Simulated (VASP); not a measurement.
# Cr3Ge (Pm-3n) in VASP: single point with r2SCAN

Aim: the single point of Cr3Ge with r2SCAN.

Everything below comes from runs of VASP 6.6.1. Logs are shortened: lines on timing, memory, paths and dates and some standing lists are left out, and cuts for length are marked.

## Step 1: The cell of the first run

The structure is cubic, space group Pm-3n (No. 223). Conventional cell: a = 4.546 Å, b = 4.546 Å, c = 4.546 Å, α = 90.00°, β = 90.00°, γ = 90.00°. Cr (site symmetry -4m2) has 10 Cr at 2.27 to 2.78 Å and 4 Ge at 2.54 Å within 3.0 Å. Ge (site symmetry m-3) has 12 Cr at 2.54 Å within 3.4 Å.

## Step 2: Single point, r2SCAN

Contents of POSCAR:

```
Cr3Ge
1.0
    4.5463714368      0.0000000000      0.0000000000
    0.0000000000      4.5463714368      0.0000000000
    0.0000000000      0.0000000000      4.5463714368
Cr Ge
6 2
Direct
    0.2500000000      0.0000000000      0.5000000000
    0.7500000000      0.0000000000      0.5000000000
    0.0000000000      0.5000000000      0.2500000000
    0.0000000000      0.5000000000      0.7500000000
    0.5000000000      0.7500000000      0.0000000000
    0.5000000000      0.2500000000      0.0000000000
    0.0000000000      0.0000000000      0.0000000000
    0.5000000000      0.5000000000      0.5000000000
```

Contents of INCAR.step1:

```
SYSTEM = Cr3Ge
ALGO = Normal ; EDIFF = 1E-4
ENCUT = 520 ; GGA = PE
ISMEAR = 0 ; LASPH = .TRUE.
LCHARG = .FALSE. ; LREAL = .FALSE.
LWAVE = .TRUE. ; NBANDS = 60
NELM = 80 ; PREC = Accurate
SIGMA = 0.1
```

Contents of INCAR.step2:

```
SYSTEM = Cr3Ge
ALGO = Normal ; EDIFF = 1E-7
ENCUT = 520 ; ISIF = 2
ISMEAR = 0 ; ISTART = 1
LASPH = .TRUE. ; LCHARG = .TRUE.
LELF = .TRUE. ; LMIXTAU = .TRUE.
LREAL = .FALSE. ; LVHAR = .TRUE.
LWAVE = .FALSE. ; METAGGA = R2SCAN
NBANDS = 60 ; NELM = 80
PREC = Accurate ; SIGMA = 0.1
```

Contents of KPOINTS:

```
k-points
0
G
  8 8 8
  0 0 0
```

Potentials or basis: VASP PAW PBE potentials, release 64 (Cr_pv, Ge_d).

The run is started by

```bash
$ cat potpaw_PBE.64/Cr_pv/POTCAR potpaw_PBE.64/Ge_d/POTCAR > POTCAR
$ cp INCAR.step1 INCAR
$ mpirun -np 1 vasp_std > vasp.out
$ cp INCAR.step2 INCAR
$ mpirun -np 1 vasp_std > vasp.out
```

OUTCAR:

```text
SYSTEM = Cr3Ge
   EDIFF = 1E-7
   ENCUT = 520
   ISIF = 2
   ISMEAR = 0
   ISTART = 1
   LASPH = .TRUE.
   LREAL = .FALSE.
   METAGGA = R2SCAN
   NELM = 80
   PREC = Accurate

 ion  position               nearest neighbor table
   1  0.250  0.000  0.500-   2 2.27   2 2.27   8 2.54   7 2.54   8 2.54   7 2.54   3 2.78   4 2.78
                             4 2.78   3 2.78   6 2.78   5 2.78   6 2.78   5 2.78
   2  0.750  0.000  0.500-   1 2.27   1 2.27   8 2.54   7 2.54   8 2.54   7 2.54   3 2.78   4 2.78
                             4 2.78   3 2.78   6 2.78   5 2.78   6 2.78   5 2.78
   3  0.000  0.500  0.250-   4 2.27   4 2.27   8 2.54   7 2.54   7 2.54   8 2.54   1 2.78   5 2.78
                             1 2.78   2 2.78   6 2.78   5 2.78   6 2.78   2 2.78
   4  0.000  0.500  0.750-   3 2.27   3 2.27   8 2.54   7 2.54   7 2.54   8 2.54   1 2.78   5 2.78
                             1 2.78   2 2.78   6 2.78   5 2.78   6 2.78   2 2.78
   5  0.500  0.750  0.000-   6 2.27   6 2.27   8 2.54   8 2.54   7 2.54   7 2.54   3 2.78   3 2.78
                             4 2.78   4 2.78   1 2.78   1 2.78   2 2.78   2 2.78
   6  0.500  0.250  0.000-   5 2.27   5 2.27   8 2.54   8 2.54   7 2.54   7 2.54   3 2.78   3 2.78
                             4 2.78   4 2.78   1 2.78   1 2.78   2 2.78   2 2.78
   7  0.000  0.000  0.000-   1 2.54   2 2.54   3 2.54   4 2.54   5 2.54   6 2.54   1 2.54   2 2.54
                             3 2.54   4 2.54   5 2.54   6 2.54
   8  0.500  0.500  0.500-   1 2.54   2 2.54   3 2.54   4 2.54   5 2.54   6 2.54   5 2.54   6 2.54
                             1 2.54   2 2.54   3 2.54   4 2.54

  LATTYP: Found a simple cubic cell.
 ALAT       =     4.5463714368

  Lattice vectors:

 A1 = (   4.5463714368,   0.0000000000,   0.0000000000)
 A2 = (   0.0000000000,   4.5463714368,   0.0000000000)
 A3 = (   0.0000000000,   0.0000000000,   4.5463714368)

Analysis of symmetry for initial positions (statically):
=====================================================================
 Subroutine PRICEL returns:
 Original cell was already a primitive cell.

 Routine SETGRP: Setting up the symmetry group for a
 simple cubic supercell.

 Subroutine GETGRP returns: Found 48 space group operations
 (whereof 24 operations were pure point group operations)
 out of a pool of 48 trial point group operations.

The static configuration has the point symmetry T_h .
 The point group associated with its full space group is O_h .

Analysis of symmetry for dynamics (positions and initial velocities):
=====================================================================
 Subroutine PRICEL returns:
 Original cell was already a primitive cell.

 Routine SETGRP: Setting up the symmetry group for a
 simple cubic supercell.

 Subroutine GETGRP returns: Found 48 space group operations
 (whereof 24 operations were pure point group operations)
 out of a pool of 48 trial point group operations.

The dynamic configuration has the point symmetry T_h .
 The point group associated with its full space group is O_h .

 Subroutine INISYM returns: Found 48 space group operations
 (whereof 24 operations are pure point group operations),
 and found     1 'primitive' translations

----------------------------------------------------------------------------------------

                                     Primitive cell

  volume of cell :      93.9712

  direct lattice vectors                    reciprocal lattice vectors
     4.546371437  0.000000000  0.000000000     0.219955631  0.000000000  0.000000000
     0.000000000  4.546371437  0.000000000     0.000000000  0.219955631  0.000000000
     0.000000000  0.000000000  4.546371437     0.000000000  0.000000000  0.219955631

  length of vectors
     4.546371437  4.546371437  4.546371437     0.219955631  0.219955631  0.219955631

  position of ions in fractional coordinates (direct lattice)
     0.250000000  0.000000000  0.500000000
     0.750000000  0.000000000  0.500000000
     0.000000000  0.500000000  0.250000000
     0.000000000  0.500000000  0.750000000
     0.500000000  0.750000000  0.000000000
     0.500000000  0.250000000  0.000000000
     0.000000000  0.000000000  0.000000000
     0.500000000  0.500000000  0.500000000

  ion indices of the primitive-cell ions
   primitive index   ion index
                 1           1
                 2           2
                 3           3
                 4           4
                 5           5
                 6           6
                 7           7
                 8           8

----------------------------------------------------------------------------------------

 KPOINTS: k-points

Automatic generation of k-mesh.
 Grid dimensions read from file:
 generate k-points for:    8    8    8

 Generating k-lattice:

  Cartesian coordinates                     Fractional coordinates (reciprocal lattice)
     0.027494454  0.000000000  0.000000000     0.125000000  0.000000000  0.000000000
     0.000000000  0.027494454  0.000000000     0.000000000  0.125000000  0.000000000
     0.000000000  0.000000000  0.027494454     0.000000000  0.000000000  0.125000000

  Length of vectors
     0.027494454  0.027494454  0.027494454

  Shift w.r.t. Gamma in fractional coordinates (k-lattice)
     0.000000000  0.000000000  0.000000000

 Subroutine IBZKPT returns following result:
 ===========================================

 Found     35 irreducible k-points:

 Following reciprocal coordinates:
            Coordinates               Weight
  0.000000  0.000000  0.000000      1.000000
  0.125000  0.000000  0.000000      6.000000
  0.250000  0.000000  0.000000      6.000000
  0.375000  0.000000  0.000000      6.000000
  0.500000  0.000000  0.000000      3.000000
  0.125000  0.125000  0.000000     12.000000
[... 16 lines left out ...]
  0.375000  0.375000  0.125000     24.000000
  0.500000  0.375000  0.125000     24.000000
 [... further k-points ...]
   k-points           NKPTS =     35   k-points in BZ     NKDIM =     35   number of bands    NBANDS=     60
   number of dos      NEDOS =    301   number of ions     NIONS =      8
   total plane-waves  NPLWV =  46656
   dimension x,y,z NGX =    36 NGY =   36 NGZ =   36
   dimension x,y,z NGXF=    72 NGYF=   72 NGZF=   72
   ions per type =               6   2
   NGX,Y,Z   is equivalent  to a cutoff of  13.16, 13.16, 13.16 a.u.
   NGXF,Y,Z  is equivalent  to a cutoff of  26.33, 26.33, 26.33 a.u.
 SYSTEM =  Cr3Ge
   PREC   = accura    normal or accurate (medium, high low for compatibility)
   ISTART =      1    job   : 0-new  1-cont  2-samecut
   ICHARG =      0    charge: 1-file 2-atom 10-const
   ISPIN  =      1    spin polarized calculation?
   LNONCOLLINEAR =      F non collinear calculations
   LSORBIT =      F    spin-orbit coupling
   LASPH  =      T    aspherical Exc in radial PAW
   ENCUT  =  520.0 eV  38.22 Ry    6.18 a.u.   8.45  8.45  8.45*2*pi/ulx,y,z
   NELM   =     80;   NELMIN=  2; NELMDL=  0     # of ELM steps
   EDIFF  = 0.1E-06   stopping-criterion for ELM
   LREAL  =      F    real-space projection
   EDIFFG = 0.1E-05   stopping-criterion for IOM
   NSW    =      0    number of steps for IOM
   IBRION =     -1    ionic relax: 0-MD 1-quasi-New 2-CG
   NFREE  =      0    steps in history (QN), initial steepest desc. (CG)
   ISIF   =      2    stress and relaxation
   ISYM   =      2    0-nonsym 1-usesym 2-fastsym
   POTIM  = 0.5000    time-step for ionic-motion
   TEBEG  =    0.0;   TEEND  =   0.0 temperature during run
   PSTRESS=    0.0 pullay stress
   NELECT =     100.0000    total number of electrons
   NUPDOWN=      -1.0000    fix difference up-down
   EMIN   =  10.00;   EMAX   =-10.00  energy-range for DOS
   EFERMI =   0.00;   METHOD = LEGACY
   ISMEAR =     0;   SIGMA  =   0.10  broadening in eV -4-tet -1-fermi 0-gaus
   EFERMI_NEDOS =   21; number of points for ismear=-14 and -15
   IALGO  =     38    algorithm
   IMIX   =      4    mixing-type and parameters
     AMIX     =   0.40;   BMIX     =  1.00
     AMIX_MAG =   1.60;   BMIX_MAG =  1.00
  volume/ion in A,a.u.               =      11.75        79.27
  Fermi-wavevector in a.u.,A,eV,Ry     =   1.671385  3.158460 38.008268  2.793529
  Thomas-Fermi vector in A             =   2.756717
   LORBIT       =      0    0 simple, 1 ext, 2 COOP (PROOUT), +10 PAW based schemes
   METAGGA = R2SCAN    functional components
   LHFCALC =     F    Hartree Fock is set to
   AEXX    =    0.0000 exact exchange contribution
   IVDW    =     0    specifies the selected vdW correction
   LEPSILON=     F    determine dielectric tensor
   LRPA    =     F    only Hartree local field effects (RPA)
 non-spin polarized calculation
 Gauss-broadening in eV      SIGMA  =   0.10
  energy-cutoff  :      520.00
  volume of cell :       93.97
 maximum number of plane-waves:      2560
 NGX is ok and might be reduce to    36
   NGX = 17   NGY = 17   NGZ = 17

 number of electron      99.9999920 magnetization

 Free energy of the ion-electron system (eV)
  ---------------------------------------------------
  ext. energy  EPLUGINS =         0.00000000
  ---------------------------------------------------
  free energy    TOTEN  =      -117.46490909 eV

  energy without entropy =     -117.43856734  energy(sigma->0) =     -117.45173822

 E-fermi :  11.2505     XC(G=0): -14.9856

 val. band max:       11.2500067325   @ k =   0.5000   0.0000   0.0000
 cond. band min:      11.3314969469   @ k =   0.3750   0.3750   0.0000
 fundamental gap:      0.0814902144
 Fermi energy:        11.2504561370

 k-point     1 :       0.0000    0.0000    0.0000
  band No.  band energies     occupation
      1     -34.2755      2.00000
      2     -34.2755      2.00000
      3     -34.1623      2.00000
      4     -33.7141      2.00000
      5     -33.7141      2.00000
      6     -33.7141      2.00000
[... 52 lines left out ...]
     59      13.0063      0.00000
     60      13.5189      0.00000

 k-point     2 :       0.1250    0.0000    0.0000
  band No.  band energies     occupation
      1     -34.2738      2.00000
      2     -34.2507      2.00000
      3     -34.1446      2.00000
      4     -33.7126      2.00000
      5     -33.7126      2.00000
      6     -33.7020      2.00000
[... 1375 lines left out ...]
     59      12.7990      0.00000
     60      12.8838      0.00000

 k-point    24 :       0.5000    0.3750    0.1250
  band No.  band energies     occupation
      1     -34.2052      2.00000
      2     -33.8705      2.00000
      3     -33.6847      2.00000
      4     -33.6515      2.00000
      5     -33.6197      2.00000
      6     -33.5942      2.00000
[... 52 lines left out ...]
     59      12.6659      0.00000
     60      12.9038      0.00000

 [... further k-points ...]
[... 5 lines left out ...]
  --------------------------------------------------------------------------------------
  -------------------------------------------------------------------------------------
  Total        0.2893729      0.2893729      0.2893729     -0.0000000      0.0000000      0.0000000
  in kB        4.9337113      4.9337113      4.9337113     -0.0000000      0.0000000      0.0000000
  external PRESSURE =       4.9337113 kB  Pullay stress =       0.0000000 kB

 VOLUME and BASIS-vectors are now :
 -----------------------------------------------------------------------------
  energy-cutoff  :      520.00
  volume of cell :       93.97
      direct lattice vectors                 reciprocal lattice vectors
     4.546371437  0.000000000  0.000000000     0.219955631  0.000000000  0.000000000
     0.000000000  4.546371437  0.000000000     0.000000000  0.219955631  0.000000000
     0.000000000  0.000000000  4.546371437     0.000000000  0.000000000  0.219955631

 POSITION                                       TOTAL-FORCE (eV/Angst)
 -----------------------------------------------------------------------------------
      1.13659      0.00000      2.27319         0.000000      0.000000     -0.000000
      3.40978      0.00000      2.27319        -0.000000      0.000000      0.000000
      0.00000      2.27319      1.13659         0.000000     -0.000000     -0.000000
      0.00000      2.27319      3.40978         0.000000      0.000000      0.000000
      2.27319      3.40978      0.00000        -0.000000     -0.000000     -0.000000
      2.27319      1.13659      0.00000        -0.000000     -0.000000      0.000000
      0.00000      0.00000      0.00000        -0.000000     -0.000000     -0.000000
      2.27319      2.27319      2.27319        -0.000000     -0.000000     -0.000000
 -----------------------------------------------------------------------------------
    total drift:                                0.000000      0.000000     -0.000000

  FREE ENERGIE OF THE ION-ELECTRON SYSTEM (eV)
  ---------------------------------------------------
  free  energy   TOTEN  =      -117.4649090944 eV

  energy  without entropy=     -117.4385673372  energy(sigma->0) =     -117.45173822
```

It took 12 min on 1 thread of AMD EPYC 9R45 (Zen 5), shared host; peak memory 0.28 GiB.

What came out:

* Free energy: -117.4649 eV
* Pressure: 0.5 GPa
* Band gap on the k mesh: zero (band 50 reaches 12.00 eV, above the bottom of band 51 at 10.25 eV)

Caveat: the PAW data sets were made with another functional, which shifts forces and pressure a little.
